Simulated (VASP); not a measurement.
# HfRu (Pm-3m) in VASP: a series of runs

Runs on HfRu. Level: LDA. Tasks: single point.

All numbers are computed with VASP 6.6.1; they aren't measurements. Logs are shortened: lines on timing, memory, paths and dates and some standing lists are left out, and cuts for length are marked.

**1. Starting point**

Symmetry: Pm-3m, No. 221, cubic system. The conventional cell has a = 3.225 Å, b = 3.225 Å, c = 3.225 Å, α = 90.00°, β = 90.00°, γ = 90.00°. Hf (site symmetry m-3m) has 8 Ru at 2.79 Å as nearest neighbours. Ru (site symmetry m-3m) has 8 Hf at 2.79 Å as nearest neighbours.

The cell comes from a database or a generator and needn't be the stable form of this composition.

**2. Single point, LDA**

File INCAR:

```
PREC = Accurate
ENCUT = 520
EDIFF = 1E-6
ISMEAR = -1
SIGMA = 0.05
LREAL = False
LASPH = True
NELM = 100
ALGO = Normal
ISIF = 2
LWAVE = False
LCHARG = True
GGA = CA
LELF = True
LVHAR = True
NBANDS = 19
```

File KPOINTS:

```
Automatic mesh
0
Gamma
  10 10 10
```

File POSCAR:

```
HfRu
1.0
    3.2251296100      0.0000000000      0.0000000000
    0.0000000000      3.2251296100      0.0000000000
    0.0000000000      0.0000000000      3.2251296100
Hf Ru
1 1
Direct
    0.0000000000      0.0000000000      0.0000000000
    0.5000000000      0.5000000000      0.5000000000
```

Potentials or basis: VASP PAW LDA potentials, release 64 (Hf_pv, Ru_pv).

On the command line:

```console
cat potpaw_LDA.64/Hf_pv/POTCAR potpaw_LDA.64/Ru_pv/POTCAR > POTCAR
mpirun -np 1 vasp_std > vasp.out
```

OUTCAR:

```text
PREC = Accurate
   ENCUT = 520
   EDIFF = 1E-6
   ISMEAR = -1
   LREAL = False
   LASPH = True
   NELM = 100
   ISIF = 2
   GGA = CA

 ion  position               nearest neighbor table
   1  0.000  0.000  0.000-   2 2.79   2 2.79   2 2.79   2 2.79   2 2.79   2 2.79   2 2.79   2 2.79

   2  0.500  0.500  0.500-   1 2.79   1 2.79   1 2.79   1 2.79   1 2.79   1 2.79   1 2.79   1 2.79

  LATTYP: Found a simple cubic cell.
 ALAT       =     3.2251296100

  Lattice vectors:

 A1 = (   3.2251296100,   0.0000000000,   0.0000000000)
 A2 = (   0.0000000000,   3.2251296100,   0.0000000000)
 A3 = (   0.0000000000,   0.0000000000,   3.2251296100)

Analysis of symmetry for initial positions (statically):
=====================================================================
 Subroutine PRICEL returns:
 Original cell was already a primitive cell.

 Routine SETGRP: Setting up the symmetry group for a
 simple cubic supercell.

 Subroutine GETGRP returns: Found 48 space group operations
 (whereof 48 operations were pure point group operations)
 out of a pool of 48 trial point group operations.

The static configuration has the point symmetry O_h .

Analysis of symmetry for dynamics (positions and initial velocities):
=====================================================================
 Subroutine PRICEL returns:
 Original cell was already a primitive cell.

 Routine SETGRP: Setting up the symmetry group for a
 simple cubic supercell.

 Subroutine GETGRP returns: Found 48 space group operations
 (whereof 48 operations were pure point group operations)
 out of a pool of 48 trial point group operations.

The dynamic configuration has the point symmetry O_h .

 Subroutine INISYM returns: Found 48 space group operations
 (whereof 48 operations are pure point group operations),
 and found     1 'primitive' translations

----------------------------------------------------------------------------------------

                                     Primitive cell

  volume of cell :      33.5461

  direct lattice vectors                    reciprocal lattice vectors
     3.225129610  0.000000000  0.000000000     0.310065058  0.000000000  0.000000000
     0.000000000  3.225129610  0.000000000     0.000000000  0.310065058  0.000000000
     0.000000000  0.000000000  3.225129610     0.000000000  0.000000000  0.310065058

[... 79 lines left out ...]
   LSORBIT =      F    spin-orbit coupling
   LASPH  =      T    aspherical Exc in radial PAW
   ENCUT  =  520.0 eV  38.22 Ry    6.18 a.u.   6.00  6.00  6.00*2*pi/ulx,y,z
   NELM   =    100;   NELMIN=  2; NELMDL= -5     # of ELM steps
   EDIFF  = 0.1E-05   stopping-criterion for ELM
   LREAL  =      F    real-space projection
   EDIFFG = 0.1E-04   stopping-criterion for IOM
   NSW    =      0    number of steps for IOM
   IBRION =     -1    ionic relax: 0-MD 1-quasi-New 2-CG
   NFREE  =      0    steps in history (QN), initial steepest desc. (CG)
   ISIF   =      2    stress and relaxation
   ISYM   =      2    0-nonsym 1-usesym 2-fastsym
   POTIM  = 0.5000    time-step for ionic-motion
   TEBEG  =    0.0;   TEEND  =   0.0 temperature during run
   PSTRESS=    0.0 pullay stress
   NELECT =      24.0000    total number of electrons
   NUPDOWN=      -1.0000    fix difference up-down
   EMIN   =  10.00;   EMAX   =-10.00  energy-range for DOS
   EFERMI =   0.00;   METHOD = LEGACY
   ISMEAR =    -1;   SIGMA  =   0.05  broadening in eV -4-tet -1-fermi 0-gaus
   EFERMI_NEDOS =   21; number of points for ismear=-14 and -15
   IALGO  =     38    algorithm
   IMIX   =      4    mixing-type and parameters
     AMIX     =   0.40;   BMIX     =  1.00
     AMIX_MAG =   1.60;   BMIX_MAG =  1.00
  volume/ion in A,a.u.               =      16.77       113.19
  Fermi-wavevector in a.u.,A,eV,Ry     =   1.464192  2.766922 29.168968  2.143859
  Thomas-Fermi vector in A             =   2.580197
   LORBIT       =      0    0 simple, 1 ext, 2 COOP (PROOUT), +10 PAW based schemes
   GGA     = CA    functional components
   LHFCALC =     F    Hartree Fock is set to
   AEXX    =    0.0000 exact exchange contribution
   IVDW    =     0    specifies the selected vdW correction
   LEPSILON=     F    determine dielectric tensor
   LRPA    =     F    only Hartree local field effects (RPA)
 non-spin polarized calculation
  energy-cutoff  :      520.00
  volume of cell :       33.55
 maximum number of plane-waves:       922
 NGX is ok and might be reduce to    24
   NGX = 11   NGY = 11   NGZ = 11

 number of electron      24.0000010 magnetization

 Free energy of the ion-electron system (eV)
  ---------------------------------------------------
  ext. energy  EPLUGINS =         0.00000000
  ---------------------------------------------------
  free energy    TOTEN  =       -22.93875259 eV

  energy without entropy =      -22.93436834  energy(sigma->0) =      -22.93656046

 E-fermi :   8.5107     XC(G=0): -12.9822

 val. band max:        8.5074394262   @ k =   0.5000   0.5000   0.1000
 cond. band min:       8.5256503589   @ k =   0.5000   0.5000   0.2000
 fundamental gap:      0.0182109327
 Fermi energy:         8.5106804258

 k-point     1 :       0.0000    0.0000    0.0000
  band No.  band energies     occupation
      1     -33.9243      2.00000
      2     -33.9243      2.00000
      3     -33.9243      2.00000
      4     -21.8006      2.00000
      5     -21.8006      2.00000
      6     -21.8006      2.00000
[... 505 lines left out ...]
      6     -21.8264      2.00000
[... 11 lines left out ...]
     18      15.4367      0.00000
     19      19.1314      0.00000

 [... further k-points ...]

------------------------ aborting loop because EDIFF is reached ----------------------------------------

  FORCE on cell =-STRESS in cart. coord.  units (eV):
  Direction    XX          YY          ZZ          XY          YZ          ZX
  --------------------------------------------------------------------------------------
  -------------------------------------------------------------------------------------
  Total       -1.8635988     -1.8635988     -1.8635988     -0.0000000     -0.0000000      0.0000000
  in kB      -89.0064538    -89.0064538    -89.0064538     -0.0000000     -0.0000000      0.0000000
  external PRESSURE =     -89.0064538 kB  Pullay stress =       0.0000000 kB

 VOLUME and BASIS-vectors are now :
 -----------------------------------------------------------------------------
  energy-cutoff  :      520.00
  volume of cell :       33.55
      direct lattice vectors                 reciprocal lattice vectors
     3.225129610  0.000000000  0.000000000     0.310065058  0.000000000  0.000000000
     0.000000000  3.225129610  0.000000000     0.000000000  0.310065058  0.000000000
     0.000000000  0.000000000  3.225129610     0.000000000  0.000000000  0.310065058

 POSITION                                       TOTAL-FORCE (eV/Angst)
 -----------------------------------------------------------------------------------
      0.00000      0.00000      0.00000         0.000000      0.000000      0.000000
      1.61256      1.61256      1.61256         0.000000      0.000000      0.000000
 -----------------------------------------------------------------------------------
    total drift:                                0.000000      0.000000     -0.000000

  FREE ENERGIE OF THE ION-ELECTRON SYSTEM (eV)
  ---------------------------------------------------
  free  energy   TOTEN  =       -22.9387525865 eV

  energy  without entropy=      -22.9343683426  energy(sigma->0) =      -22.93656046
```

OSZICAR:

```text
N       E                     dE             d eps       ncg     rms          rms(c)
DAV:   1     0.163188580992E+03    0.16319E+03   -0.14143E+04  2128   0.129E+03
DAV:   2    -0.196190853061E+02   -0.18281E+03   -0.17853E+03  2358   0.360E+02
DAV:   3    -0.238744628044E+02   -0.42554E+01   -0.42291E+01  2506   0.506E+01
DAV:   4    -0.239070686660E+02   -0.32606E-01   -0.32592E-01  2621   0.453E+00
DAV:   5    -0.239075829045E+02   -0.51424E-03   -0.51416E-03  2542   0.466E-01    0.638E+01
DAV:   6    -0.232052047734E+02    0.70238E+00   -0.19383E+00  2369   0.103E+01    0.329E+01
DAV:   7    -0.235601034735E+02   -0.35490E+00   -0.57484E+00  2329   0.110E+01    0.213E+01
DAV:   8    -0.229442676364E+02    0.61584E+00   -0.33671E+00  2243   0.984E+00    0.328E+00
DAV:   9    -0.229392832260E+02    0.49844E-02   -0.73226E-02  2393   0.196E+00    0.266E+00
DAV:  10    -0.229387608549E+02    0.52237E-03   -0.23115E-03  2477   0.297E-01    0.256E-01
DAV:  11    -0.229387573884E+02    0.34665E-05   -0.50835E-05  2681   0.467E-02    0.138E-01
DAV:  12    -0.229387531094E+02    0.42790E-05   -0.14727E-05  2510   0.286E-02    0.516E-02
DAV:  13    -0.229387525865E+02    0.52292E-06   -0.29259E-06  2397   0.144E-02
   1 F= -.22938753E+02 E0= -.22936560E+02  d E =-.438424E-02
```

Wall time 14 s (1 thread of Intel Xeon Platinum 8488C (Sapphire Rapids), shared host); peak memory 0.15 GiB.

What came out:

```yaml
Free_energy: -22.9388 eV
Pressure: -8.9 GPa
Band_gap_on_the_k_mesh: none (metal or under the smearing width)
```

Spin-orbit coupling is left out, which matters for the levels of Hf.

**3. Single point, LDA (volume scaled by 1.02)**

File INCAR:

```
PREC = Accurate
ENCUT = 520
EDIFF = 1E-6
ISMEAR = -1
SIGMA = 0.05
LREAL = F
LASPH = T
NELM = 100
ALGO = Normal
ISIF = 2
LWAVE = F
LCHARG = T
LELF = T
LVHAR = T
NBANDS = 19
```

KPOINTS is that of step 2.

File POSCAR:

```
HfRu
1.0
    3.2464887067      0.0000000000      0.0000000000
    0.0000000000      3.2464887067      0.0000000000
    0.0000000000      0.0000000000      3.2464887067
Hf Ru
1 1
Direct
    0.0000000000      0.0000000000      0.0000000000
    0.5000000000      0.5000000000      0.5000000000
```

Potentials or basis: VASP PAW LDA potentials, release 64 (Hf_pv, Ru_pv).

On the command line:

```console
cat potpaw_LDA.64/Hf_pv/POTCAR potpaw_LDA.64/Ru_pv/POTCAR > POTCAR
mpirun -np 1 vasp_std > vasp.out
```

Run time: 14 s. Hardware: 1 thread of Intel Xeon Platinum 8488C (Sapphire Rapids), shared host; peak memory 0.15 GiB.

The run converged. Its results:

- Free energy: -22.8941 eV
- Pressure: -12.5 GPa
- Band gap on the k mesh: none (metal or under the smearing width)

Levels at points of the mesh, in eV from the Fermi level:
| k point | band 10 | band 11 | band 12 | band 13 | band 14 | band 15 |
| --- | --- | --- | --- | --- | --- | --- |
| (0.00, 0.00, 0.00) | -1.61 | -1.61 | -1.61 | 2.02 | 2.02 | 5.53 |
| (0.50, 0.00, 0.00) | -1.74 | -1.74 | -0.91 | -0.89 | 1.10 | 1.41 |
| (0.50, 0.50, 0.00) | -3.10 | -0.02 | 0.67 | 1.27 | 1.27 | 2.77 |
| (0.50, 0.50, 0.50) | -1.80 | -1.80 | -1.80 | 0.05 | 0.05 | 6.09 |
